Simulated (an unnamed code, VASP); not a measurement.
## Cross-check of SmS between VASP and the unnamed code

One calculation is typed for both programs; each brings its own data sets and cutoff. How far apart do they land?

Calculated with the unnamed code; plane waves, with VASP 6.6.1 beside it; band structure at HSE06.

In doubt: where a d or f shell is part filled, a hybrid can land on a higher state, so the values of those runs are not to be relied on; a part-filled 4f shell, where there is one, can sit in one of many states, so energies may not be the lowest and differences between runs may mislead; derivatives with an open 4f shell can jump between states, which bears on forces and vibrations.

### Step 1. The starting structure

Symmetry: Fm-3m, No. 225, cubic system. Conventional cell: a = 5.662 Å, b = 5.662 Å, c = 5.662 Å, α = 90.00°, β = 90.00°, γ = 90.00°. Sm has 6 S at 2.83 Å nearest. Nearest to S lie 6 Sm at 2.83 Å. Farther neighbours and most contacts between anions are not listed.

### Step 2. VASP: band structure, HSE06

A single point gives forces, pressure and levels at one fixed geometry, so differences don't come from the geometry; what else differs is listed under the comparison.

Lines of VASP's logs that name or quote its potential files are left out.

The run reads the wave functions of an earlier VASP run, which isn't shown here.

File INCAR:

```
SYSTEM = SmS
PREC = Accurate
ENCUT = 450
EDIFF = 1E-06
NELM = 100
ISMEAR = 0
SIGMA = 0.02
LREAL = .FALSE.
ALGO = Normal
LHFCALC = .TRUE.
AEXX = 0.25
GGA = PE
HFSCREEN = 0.2
LASPH = .TRUE.
NBANDS = 22
ISPIN = 2
MAGMOM = 5.65 -0.08
LMAXMIX = 6
PRECFOCK = Fast
LORBIT = 11
LWAVE = .FALSE.
LCHARG = .FALSE.
KPAR = 8
```

File POSCAR:

```
SmS
1.0
    0.0000000000      2.8310008525      2.8310008525
    2.8310008525      0.0000000000      2.8310008525
    2.8310008525      2.8310008525      0.0000000000
Sm S
1 1
Direct
    0.5000000000      0.5000000000      0.5000000000
    0.0000000000      0.0000000000      0.0000000000
```

File KPOINTS:

```
Automatic mesh
0
Gamma
4 4 4
0 0 0
```

File KPOINTS_OPT:

```
Line mode
6
Line-mode
Reciprocal
  0.00000000   0.00000000   0.00000000 GAMMA
  0.50000000   0.00000000   0.50000000 X

  0.50000000   0.00000000   0.50000000 X
  0.50000000   0.25000000   0.75000000 W

  0.50000000   0.25000000   0.75000000 W
  0.37500000   0.37500000   0.75000000 K

  0.37500000   0.37500000   0.75000000 K
  0.00000000   0.00000000   0.00000000 GAMMA

  0.00000000   0.00000000   0.00000000 GAMMA
  0.50000000   0.50000000   0.50000000 L

  0.50000000   0.50000000   0.50000000 L
  0.62500000   0.25000000   0.62500000 U

  0.62500000   0.25000000   0.62500000 U
  0.50000000   0.25000000   0.75000000 W

  0.50000000   0.25000000   0.75000000 W
  0.50000000   0.50000000   0.50000000 L

  0.50000000   0.50000000   0.50000000 L
  0.37500000   0.37500000   0.75000000 K

  0.62500000   0.25000000   0.62500000 U
  0.50000000   0.00000000   0.50000000 X
```

PAW data sets: Sm and S (PBE family, release 64).

The run is started by

```sh
$ mpirun -np 8 vasp_std
```

Numbers of over 12 decimals in the logs are rounded to 6 here.

The program printed:

```text
[banner, memory and clock lines left out]
running    8 mpi-ranks, on    1 nodes
 distrk:  each k-point on    1 cores,    8 groups
 distr:  one band on    1 cores,    1 groups

 POSCAR found type information on POSCAR SmS
 POSCAR found :  2 types and       2 ions
|                                                                             |
|           W    W    AA    RRRRR   N    N  II  N    N   GGGG   !!!           |
|           W    W   A  A   R    R  NN   N  II  NN   N  G    G  !!!           |
|           W    W  A    A  R    R  N N  N  II  N N  N  G       !!!           |
|           W WW W  AAAAAA  RRRRR   N  N N  II  N  N N  G  GGG   !            |
|           WW  WW  A    A  R   R   N   NN  II  N   NN  G    G                |
|           W    W  A    A  R    R  N    N  II  N    N   GGGG   !!!           |
|                                                                             |
|     For optimal performance we recommend to set                             |
|       NCORE = 2 up to number-of-cores-per-socket                            |
|     NCORE specifies how many cores store one orbital (NPAR=cpu/NCORE).      |
|     This setting can greatly improve the performance of VASP for DFT.       |
|     The default, NCORE=1 might be grossly inefficient on modern             |
|     multi-core architectures or massively parallel machines. Do your        |
|     Unfortunately you need to use the default for GW and RPA                |
|     calculations (for HF NCORE is supported but not extensively tested      |
|     yet).                                                                   |
|                                                                             |

 LDA part: xc-table for (Slater+PW92), standard interpolation
 found WAVECAR, reading the header
 POSCAR, INCAR and KPOINTS ok, starting setup
 FFT: planning ... GRIDC
 FFT: planning ... GRID_SOFT
 FFT: planning ... GRID
 reading WAVECAR
 the WAVECAR file was read successfully
 initial charge from wavefunction
 entering main loop
       N       E                     dE             d eps       ncg     rms          rms(c)
DAV:   1    -0.269761335846E+02   -0.26976E+02   -0.29152E+00   960   0.492E+01    0.389E+00
DAV:   2    -0.271078479309E+02   -0.13171E+00   -0.17900E+00  1010   0.198E+01    0.591E+00
DAV:   3    -0.271079029725E+02   -0.55042E-04   -0.27596E-01   860   0.132E+01    0.402E+00
DAV:   4    -0.271425629926E+02   -0.34660E-01   -0.23561E-01  1090   0.994E+00    0.228E+00
DAV:   5    -0.271290051360E+02    0.13558E-01   -0.79435E-02   938   0.829E+00    0.146E+00
DAV:   6    -0.271324059925E+02   -0.34009E-02   -0.10155E-02  1144   0.106E+00    0.812E-01
DAV:   7    -0.271312803554E+02    0.11256E-02   -0.12775E-02   966   0.249E+00    0.363E-01
DAV:   8    -0.271339421995E+02   -0.26618E-02   -0.44586E-02  1182   0.143E+00    0.227E-01
DAV:   9    -0.272246834133E+02   -0.90741E-01   -0.72519E-01  1026   0.498E+00    0.268E-01
DAV:  10    -0.275779319094E+02   -0.35325E+00   -0.17137E+00   998   0.102E+01    0.623E-01
DAV:  11    -0.277167947256E+02   -0.13886E+00   -0.20982E-01   994   0.647E+00    0.799E-01
DAV:  12    -0.277236122582E+02   -0.68175E-02   -0.36565E-02  1076   0.510E+00    0.100E+00
DAV:  13    -0.277243899314E+02   -0.77767E-03   -0.59462E-03  1194   0.134E+00    0.638E-01
DAV:  14    -0.277217287016E+02    0.26612E-02   -0.31572E-03  1068   0.148E+00    0.268E-01
[...]
DAV:  19    -0.277219895131E+02   -0.98495E-04   -0.10910E-05  1052   0.844E-02    0.293E-02
DAV:  20    -0.277219124563E+02    0.77057E-04   -0.43570E-06   818   0.431E-02    0.193E-02
DAV:  21    -0.277219198582E+02   -0.74019E-05   -0.17523E-06   584   0.390E-02    0.106E-02
DAV:  22    -0.277219134140E+02    0.64442E-05   -0.70487E-07   608   0.209E-02    0.623E-03
DAV:  23    -0.277219241708E+02   -0.10757E-04   -0.47539E-07   476   0.161E-02    0.423E-03
DAV:  24    -0.277219162495E+02    0.79213E-05   -0.23910E-07   478   0.107E-02    0.272E-03
DAV:  25    -0.277219185038E+02   -0.22543E-05   -0.22251E-07   520   0.802E-03    0.163E-03
DAV:  26    -0.277219189387E+02   -0.43487E-06   -0.14901E-07   486   0.662E-03
   1 F= -.27721919E+02 E0= -.27721638E+02  d E =-.561755E-03  mag=     5.9062
 Start KPOINTS_OPT (optional k-point list driver)
k-point batch [1-8\60]
       N       E                     dE             ncg
DAV:   1     0.134857999569E+03   -0.38366E+04      996
DAV:   2    -0.934526568730E+03   -0.10694E+04     1054
DAV:   3    -0.109033937519E+04   -0.15581E+03     1202
DAV:   4    -0.110487973296E+04   -0.14540E+02     1346
DAV:   5    -0.110598770686E+04   -0.11080E+01     1164
DAV:   6    -0.110606782048E+04   -0.80114E-01     1160
DAV:   7    -0.110607785922E+04   -0.10039E-01     1198
DAV:   8    -0.110607840137E+04   -0.54215E-03     1122
DAV:   9    -0.110607846117E+04   -0.59802E-04      978
DAV:  10    -0.110607846554E+04   -0.43653E-05      768
DAV:  11    -0.110607846602E+04   -0.47861E-06      568
[...]
k-point batch [57-60\60]
       N       E                     dE             ncg
DAV:   1     0.303031933480E+04   -0.28843E+04      492
DAV:   2     0.251852333092E+04   -0.51180E+03      522
DAV:   3     0.244388245277E+04   -0.74641E+02      636
DAV:   4     0.243683538622E+04   -0.70471E+01      676
DAV:   5     0.243627116664E+04   -0.56422E+00      620
DAV:   6     0.243622566584E+04   -0.45501E-01      548
DAV:   7     0.243621856976E+04   -0.70961E-02      626
DAV:   8     0.243621815807E+04   -0.41169E-03      532
DAV:   9     0.243621810921E+04   -0.48865E-04      532
DAV:  10     0.243621810609E+04   -0.31201E-05      394
DAV:  11     0.243621810574E+04   -0.35225E-06      328
```

From OUTCAR (step 2):

```text
ion  position               nearest neighbor table
   1  0.500  0.500  0.500-   2 2.83   2 2.83   2 2.83   2 2.83   2 2.83   2 2.83
   2  0.000  0.000  0.000-   1 2.83   1 2.83   1 2.83   1 2.83   1 2.83   1 2.83

  LATTYP: Found a face centered cubic cell.
 ALAT       =     5.6620017050

 Subroutine GETGRP returns: Found 48 space group operations
 (whereof 48 operations were pure point group operations)

The static configuration has the point symmetry O_h .

 Found      8 irreducible k-points:

   k-points           NKPTS =      8   k-points in BZ     NKDIM =     64   number of bands    NBANDS=     22

   dimension x,y,z NGX =    28 NGY =   28 NGZ =   28
   dimension x,y,z NGXF=    56 NGYF=   56 NGZF=   56

   ENCUT  =  450.0 eV  33.07 Ry    5.75 a.u.   6.92  6.92  6.92*2*pi/ulx,y,z

   NELECT =      22.0000    total number of electrons

 k-points in reciprocal lattice and weights: Automatic mesh
   0.00000000  0.00000000  0.00000000       0.016
   0.25000000  0.00000000  0.00000000       0.125
   0.50000000  0.00000000  0.00000000       0.062
   0.25000000  0.25000000  0.00000000       0.094
   0.50000000  0.25000000  0.00000000       0.375
  -0.25000000  0.25000000  0.00000000       0.188
   0.50000000  0.50000000  0.00000000       0.047
  -0.25000000  0.50000000  0.25000000       0.094

  exchange ACFDT corr.  =         0.00000000  see jH, gK, PRB 81, 115126

 average (electrostatic) potential at core
       1 -32.0993       2 -82.9973

 E-fermi :   5.6899

 spin component 1
 k-point     1 :       0.0000    0.0000    0.0000
  band No.  band energies     occupation
    ...
      9       2.5826      1.00000
     10       4.0317      1.00000
     11       4.0535      1.00000
     12       4.0627      1.00000
     13       4.2747      1.00000
     14       5.9076      0.00000
     15       6.4847      0.00000
     16       6.5051      0.00000
     17       6.5122      0.00000
     18       7.6485      0.00000
    ...

 k-point     2 :       0.2500    0.0000    0.0000
  band No.  band energies     occupation
    ...
     10       3.2104      1.00000
     11       3.2588      1.00000
     12       3.2842      1.00000
     13       4.2016      1.00000
     14       5.6804      0.75000
     15       7.1665      0.00000
     16       7.2798      0.00000
     17       7.9095      0.00000
     18       8.1898      0.00000
     19      10.1168      0.00000
    ...

 k-point     3 :       0.5000    0.0000    0.0000
  band No.  band energies     occupation
    ...
     10       2.9709      1.00000
     11       2.9998      1.00000
     12       3.0251      1.00000
     13       4.1670      1.00000
     14       5.5769      1.00000
     15       7.4057      0.00000
     16       9.1238      0.00000
     17       9.6510      0.00000
     18      10.0649      0.00000
     19      10.0899      0.00000
    ...

 k-point     4 :       0.2500    0.2500    0.0000
  band No.  band energies     occupation
    ...
     10       3.0961      1.00000
     11       3.4616      1.00000
     12       3.5120      1.00000
     13       4.3049      1.00000
     14       4.9954      1.00000
     15       5.7894      0.00000
     16       7.5546      0.00000
     17       8.3843      0.00000
     18       8.7797      0.00000
     19       9.4349      0.00000
    ...

 k-point     5 :       0.5000    0.2500    0.0000
  band No.  band energies     occupation
    ...
     10       2.9712      1.00000
     11       3.0161      1.00000
     12       3.1087      1.00000
     13       4.2007      1.00000
     14       5.4280      1.00000
     15       6.4044      0.00000
     16       7.5716      0.00000
     17      10.1497      0.00000
     18      10.6463      0.00000
     19      10.9924      0.00000
    ...

 k-point     6 :      -0.2500    0.2500    0.0000
  band No.  band energies     occupation
    ...
     10       3.0302      1.00000
     11       3.0463      1.00000
     12       3.0833      1.00000
     13       4.2116      1.00000
     14       5.5260      1.00000
     15       7.4164      0.00000
     16       8.1313      0.00000
     17       8.7880      0.00000
     18       9.2126      0.00000
     19       9.9007      0.00000
    ...

  energy-cutoff  :      450.00
  volume of cell :       45.38
      direct lattice vectors                 reciprocal lattice vectors
     0.000000000  2.831000852  2.831000852    -0.176615984  0.176615984  0.176615984
     2.831000852  0.000000000  2.831000852     0.176615984 -0.176615984  0.176615984
     2.831000852  2.831000852  0.000000000     0.176615984  0.176615984 -0.176615984

 POSITION                                       TOTAL-FORCE (eV/Angst)
 -----------------------------------------------------------------------------------
      2.83100      2.83100      2.83100         0.000000      0.000000      0.000000
      0.00000      0.00000      0.00000        -0.000000     -0.000000     -0.000000
 -----------------------------------------------------------------------------------
    total drift:                               -0.000000      0.000007     -0.000004

  FREE ENERGIE OF THE ION-ELECTRON SYSTEM (eV)
  ---------------------------------------------------
  free  energy   TOTEN  =       -27.7219189387 eV

  energy  without entropy=      -27.7213571838  energy(sigma->0) =      -27.72163806

 total charge
# of ion       s       p       d       f       tot
--------------------------------------------------
    1        2.034   5.722   0.401   5.559  13.715
    2        1.315   2.504   0.000   0.000   3.818
--------------------------------------------------
tot          3.348   8.225   0.401   5.559  17.534

 magnetization (x)
# of ion       s       p       d       f       tot
--------------------------------------------------
    1       -0.019  -0.084   0.109   5.519   5.525
    2       -0.009  -0.071   0.000   0.000  -0.080
--------------------------------------------------
tot         -0.028  -0.155   0.109   5.519   5.445

[... 6 further parts left out ...]
```

The cell holds one magnetic atom, so no antiferromagnetic order fits into it. The k-mesh is coarse for exact exchange; levels may shift by about 0.1 eV on a finer one. Spin-orbit coupling is off here; with elements this heavy it splits and shifts levels by tenths of an eV or more.

(Part 1 of 2 ends here.)

[Lines on the potential files, build, host, timing and source positions are cut from VASP's logs without a mark.]

[Logs are printed without paths, hosts, clocks, repeated set-up lines and the standing remarks that a program may print on its own settings, such as how far it seeks lower states.]

[Hosts, paths, dates, database ids (printed as entryN), source tags and the programs' standing remarks are cut or masked in the printed files.]
